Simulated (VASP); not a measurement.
Mg$_{3}$Sb$_{2}$ (a-la2o3): the lattice constant c from VASP (plane waves, PAW) at several levels of theory. Static lattice. The measured value holds thermal and zero-point effects that the static calculation lacks.

| level | lattice constant c (Å) | error against measurement |
|---|---|---|
| LDA | 7.109 | -1.7 % |
| PBE | 7.273 | +0.6 % |
| PBEsol | 7.188 | -0.6 % |
| SCAN | 7.223 | -0.1 % |
| r2SCAN | 7.243 | +0.2 % |

Measured: 7.229 Å at 299 K (as given by arXiv:1807.00599).

The cell of the LDA run:

```
CELL_PARAMETERS angstrom
      2.25032    -3.89767     0.00000
      2.25032     3.89767     0.00000
      0.00000     0.00000     7.10868
ATOMIC_POSITIONS crystal
  Mg 0.00000 0.00000 0.00000
  Mg 0.33333 0.66667 0.63261
  Mg 0.66667 0.33333 0.36739
  Sb 0.33333 0.66667 0.22419
  Sb 0.66667 0.33333 0.77581
```

Only levels that ran to the end are used. Left out are those held back, those with too coarse a band path, GW runs whose mesh misses a band edge, hybrids' fits of cells that aren't cubic and levels without matching references; a question may draw on a part of the rest.

The compound is Mg3Sb2 in the a-la2o3 structure.
